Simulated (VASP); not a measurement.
# AlN: energy above the fitted minimum against volume, fitted and tested on a withheld row

The database entry behind the starting cell differs from later determinations by our own check (inner coordinate u about 0.002 short), so it need not match the best structure at ambient conditions.

System: AlN, 2 Al and 2 N in the cell, space group P6_3mc. From the study “AlN: structure and properties in VASP”.

Method: Birch-Murnaghan fit, r2SCAN; plane waves and PAW (VASP 6.6.1). Semilocal functionals usually underestimate gaps. No search among competing phases was made, and a listed structure need not be the one stable at ambient conditions. All values are for a static lattice at zero temperature.

Computed values, one withheld:

```csv
volume (Å³/atom),energy above the fitted minimum (eV/atom)
9.7624,0.02817
9.9702,0.01229
10.178,0.00309
10.386,-0.00001
10.593,0.00247
10.801,?
11.009,0.02206
```

**Question.** What energy above the fitted minimum should the row at volume = 10.801 Å³/atom hold? Fit a suitable law to the other rows.

**Law.** Energy against volume follows the Birch–Murnaghan form, which is a polynomial in the Eulerian strain: third order, a cubic in t = (V/10.386)^(−2/3) − 1. In symbols, E = c0 + c1 t + c2 t² + c3 t³, with energy above the fitted minimum in eV/atom.

**Fit.** Least squares on 6 rows gives c0 = 7.6573e-6, c1 = 0.0163851, c2 = 15.5539 and c3 = -1.99549.

```csv
volume (Å³/atom),t,computed,fit,computed − fit
9.7624,0.042144,0.02817,0.028175,-0.000005
9.9702,0.027613,0.01229,0.012278,0.000012
10.178,0.013578,0.00309,0.003093,-0.000003
10.386,0,-0.00001,0.000008,-0.000018
10.593,-0.01307,0.00247,0.002455,0.000015
11.009,-0.038092,0.02206,0.022062,-0.000002
```

The slope vanishes at t = -5.27e-4, so the minimum lies at V = 10.386 × (1 + t)^(−3/2) = 10.39 Å³/atom. There B = V d²E/dV² = (4/9)(1 + t)² (d²E/dt²) / V = 213 GPa.

**Prediction.** At volume = 10.801 Å³/atom, t = -0.025782, so the law predicts 0.009958 eV/atom. The computed value is 0.00998 eV/atom, 0.000022 above the prediction. The row lies between fitted rows, so this is an interpolation. The miss is 2 times the rms residual of the fit, 0.000011.

Wall times in the study that this comes from, which may hold more runs than are used here (VASP, r2SCAN, AlN, 4 atoms, cutoff 520 eV), all on 4 MPI ranks of Intel Xeon 6975P-C (Granite Rapids), shared host:

| run | k-mesh | runs | wall time |
| --- | --- | --- | --- |
| cell relaxation | 8×8×5 | 1 | 29 s |
| SCF | 8×8×5 | 8 | 7.4 to 14 s each |
| SCF and bands | 8×8×5 | 1 | 35 s |
| SCF and DOS | 12×12×7 | 1 | 24 s |

[Lines on the potential files, build, host, timing and source positions are cut from VASP's logs without a mark.]

[Logs are printed without paths, hosts, clocks, repeated set-up lines and the standing remarks that a program may print on its own settings, such as how far it seeks lower states.]

[Hosts, paths, dates, database ids (printed as entryN), source tags and the programs' standing remarks are cut or masked in the printed files.]

[A measured line is paired with the nearest computed mode of its activity, which favours agreement.]

[In band tables of VASP the shares of atoms and orbitals are scaled to a sum of 1 inside the atoms' spheres.]
